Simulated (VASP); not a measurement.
# KF (Carobbiite) (Fm-3m) in VASP: a series of runs, part 2 of 2

VASP 6.6.1. Earlier steps stand in the parts before.

### Step 3. Single point, PBE

This run uses another cell than the first one, of 21.11 Å³/atom, 1.247 times its volume.

The input, INCAR:

```
ALGO     = Normal         # electronic algorithm
EDIFF    = 1E-7           # SCF threshold, eV
ENCUT    = 520            # plane-wave cutoff, eV
GGA      = PE             # functional
ISIF     = 2              # what is computed and relaxed
ISMEAR   = 0              # smearing method
LASPH    = T              # aspherical terms in the spheres
LCHARG   = F              # write CHGCAR
LREAL    = F              # projectors in reciprocal space
LWAVE    = F              # write WAVECAR
NBANDS   = 15             # bands
NELM     = 60             # most SCF steps
PREC     = Accurate       # precision mode
SIGMA    = 0.01           # smearing width, eV
```

The input, KPOINTS:

```
k-points
0
Gamma
  8 8 8
```

The input, POSCAR:

```
KF
1.0
    0.0000000000      2.7635359730      2.7635359730
    2.7635359730      0.0000000000      2.7635359730
    2.7635359730      2.7635359730      0.0000000000
K F
1 1
Direct
    0.0000000000      0.0000000000      0.0000000000
    0.5000000000      0.5000000000      0.5000000000
```

Potentials or basis: VASP PAW PBE potentials, release 64 (K_sv, F).

The run is started by

```
$ cat potpaw_PBE.64/K_sv/POTCAR potpaw_PBE.64/F/POTCAR > POTCAR
$ mpirun -np 1 vasp_std > vasp.out
```

OUTCAR:

```text
EDIFF = 1E-7
   ENCUT = 520
   GGA = PE
   ISIF = 2
   ISMEAR = 0
   LASPH = T
   LREAL = F
   NELM = 60
   PREC = Accurate

 ion  position               nearest neighbor table
   1  0.000  0.000  0.000-   2 2.76   2 2.76   2 2.76   2 2.76   2 2.76   2 2.76
   2  0.500  0.500  0.500-   1 2.76   1 2.76   1 2.76   1 2.76   1 2.76   1 2.76

  LATTYP: Found a face centered cubic cell.
 ALAT       =     5.5270719460

  Lattice vectors:

 A1 = (   0.0000000000,   2.7635359730,   2.7635359730)
 A2 = (   2.7635359730,   0.0000000000,   2.7635359730)
 A3 = (   2.7635359730,   2.7635359730,   0.0000000000)

Analysis of symmetry for initial positions (statically):
=====================================================================
 Subroutine PRICEL returns:
 Original cell was already a primitive cell.

 Routine SETGRP: Setting up the symmetry group for a
 face centered cubic supercell.

 Subroutine GETGRP returns: Found 48 space group operations
 (whereof 48 operations were pure point group operations)
 out of a pool of 48 trial point group operations.

The static configuration has the point symmetry O_h .

Analysis of symmetry for dynamics (positions and initial velocities):
=====================================================================
 Subroutine PRICEL returns:
 Original cell was already a primitive cell.

 Routine SETGRP: Setting up the symmetry group for a
 face centered cubic supercell.

 Subroutine GETGRP returns: Found 48 space group operations
 (whereof 48 operations were pure point group operations)
 out of a pool of 48 trial point group operations.

The dynamic configuration has the point symmetry O_h .

 Subroutine INISYM returns: Found 48 space group operations
 (whereof 48 operations are pure point group operations),
 and found     1 'primitive' translations

----------------------------------------------------------------------------------------

                                     Primitive cell

  volume of cell :      42.2110

[... 113 lines left out ...]
   GGA     = PE    functional components
   LHFCALC =     F    Hartree Fock is set to
   AEXX    =    0.0000 exact exchange contribution
   IVDW    =     0    specifies the selected vdW correction
   LEPSILON=     F    determine dielectric tensor
   LRPA    =     F    only Hartree local field effects (RPA)
 non-spin polarized calculation
 Gauss-broadening in eV      SIGMA  =   0.01
  energy-cutoff  :      520.00
  volume of cell :       42.21
 maximum number of plane-waves:      1158
 NGX is ok and might be reduce to    30
   NGX = 15   NGY = 15   NGZ = 15

 number of electron      15.9999998 magnetization

 Free energy of the ion-electron system (eV)
  ---------------------------------------------------
  ext. energy  EPLUGINS =         0.00000000
  ---------------------------------------------------
  free energy    TOTEN  =        -8.29035557 eV

  energy without entropy =       -8.29035557  energy(sigma->0) =       -8.29035557

 E-fermi :  -3.0013     XC(G=0):  -7.9560

 val. band max:       -3.0500008031   @ k =   0.0000   0.0000   0.0000
 cond. band min:       2.6154116306   @ k =   0.0000   0.0000   0.0000
 fundamental gap:      5.6654124338
 Fermi energy:        -3.0013321546

 k-point     1 :       0.0000    0.0000    0.0000
  band No.  band energies     occupation
      1     -29.4850      2.00000
      2     -21.6533      2.00000
      3     -12.7971      2.00000
      4     -12.7971      2.00000
      5     -12.7971      2.00000
      6      -3.0500      2.00000
      7      -3.0500      2.00000
      8      -3.0500      2.00000
      9       2.6154      0.00000
     10       7.3365      0.00000
     11       7.3365      0.00000
     12       7.3365      0.00000
     13       8.8792      0.00000
     14       8.8792      0.00000
[... 401 lines left out ...]
      2     -21.6843      2.00000
      3     -13.0394      2.00000
      4     -12.9535      2.00000
      5     -12.8555      2.00000
      6      -3.5522      2.00000
      7      -3.2837      2.00000
      8      -3.2784      2.00000
      9       5.9382      0.00000
     10       6.5396      0.00000
     11       8.0702      0.00000
     12       9.1351      0.00000
     13      10.2584      0.00000
     14      11.1713      0.00000
     15      11.2181      0.00000

 [... further k-points ...]
[... 5 lines left out ...]
  --------------------------------------------------------------------------------------
  -------------------------------------------------------------------------------------
  Total       -0.3914103     -0.3914103     -0.3914103      0.0000000      0.0000000      0.0000000
  in kB      -14.8565319    -14.8565319    -14.8565319      0.0000000      0.0000000      0.0000000
  external PRESSURE =     -14.8565319 kB  Pullay stress =       0.0000000 kB

 VOLUME and BASIS-vectors are now :
 -----------------------------------------------------------------------------
  energy-cutoff  :      520.00
  volume of cell :       42.21
      direct lattice vectors                 reciprocal lattice vectors
     0.000000000  2.763535973  2.763535973    -0.180927625  0.180927625  0.180927625
     2.763535973  0.000000000  2.763535973     0.180927625 -0.180927625  0.180927625
     2.763535973  2.763535973  0.000000000     0.180927625  0.180927625 -0.180927625

 POSITION                                       TOTAL-FORCE (eV/Angst)
 -----------------------------------------------------------------------------------
      0.00000      0.00000      0.00000        -0.000000     -0.000000     -0.000000
      2.76354      2.76354      2.76354         0.000000      0.000000      0.000000
 -----------------------------------------------------------------------------------
    total drift:                                0.000000      0.000000      0.000000

  FREE ENERGIE OF THE ION-ELECTRON SYSTEM (eV)
  ---------------------------------------------------
  free  energy   TOTEN  =        -8.2903555706 eV

  energy  without entropy=       -8.2903555706  energy(sigma->0) =       -8.29035557
```

stdout:

```text
POSCAR found type information on POSCAR K F
 POSCAR found :  2 types and       2 ions
 scaLAPACK will be used
 LDA part: xc-table for (Slater+PW92), standard interpolation
 POSCAR, INCAR and KPOINTS ok, starting setup
 FFT: planning ... GRIDC
 FFT: planning ... GRID_SOFT
 FFT: planning ... GRID
 WAVECAR not read
 entering main loop
```

Run time: 23 s. Hardware: 1 thread of AMD EPYC 7R43 (Zen 3), shared host; peak memory 0.13 GiB.

Results:

- Free energy: -8.2904 eV
- Pressure: -1.5 GPa
- Band gap on the k mesh: 5.67 eV, direct

Levels at points of the mesh, in eV from the valence-band top:
| k point | band 5 | band 6 | band 7 | band 8 | band 9 | band 10 | band 11 | band 12 |
| --- | --- | --- | --- | --- | --- | --- | --- | --- |
| (0.00, 0.00, 0.00) | -9.75 | 0.00 | 0.00 | 0.00 | 5.67 | 10.39 | 10.39 | 10.39 |
| (0.50, 0.00, 0.00) | -9.78 | -0.69 | -0.27 | -0.27 | 8.64 | 9.87 | 11.59 | 11.59 |
| (0.50, 0.50, 0.00) | -9.90 | -0.25 | -0.07 | -0.07 | 8.10 | 9.75 | 11.03 | 13.07 |
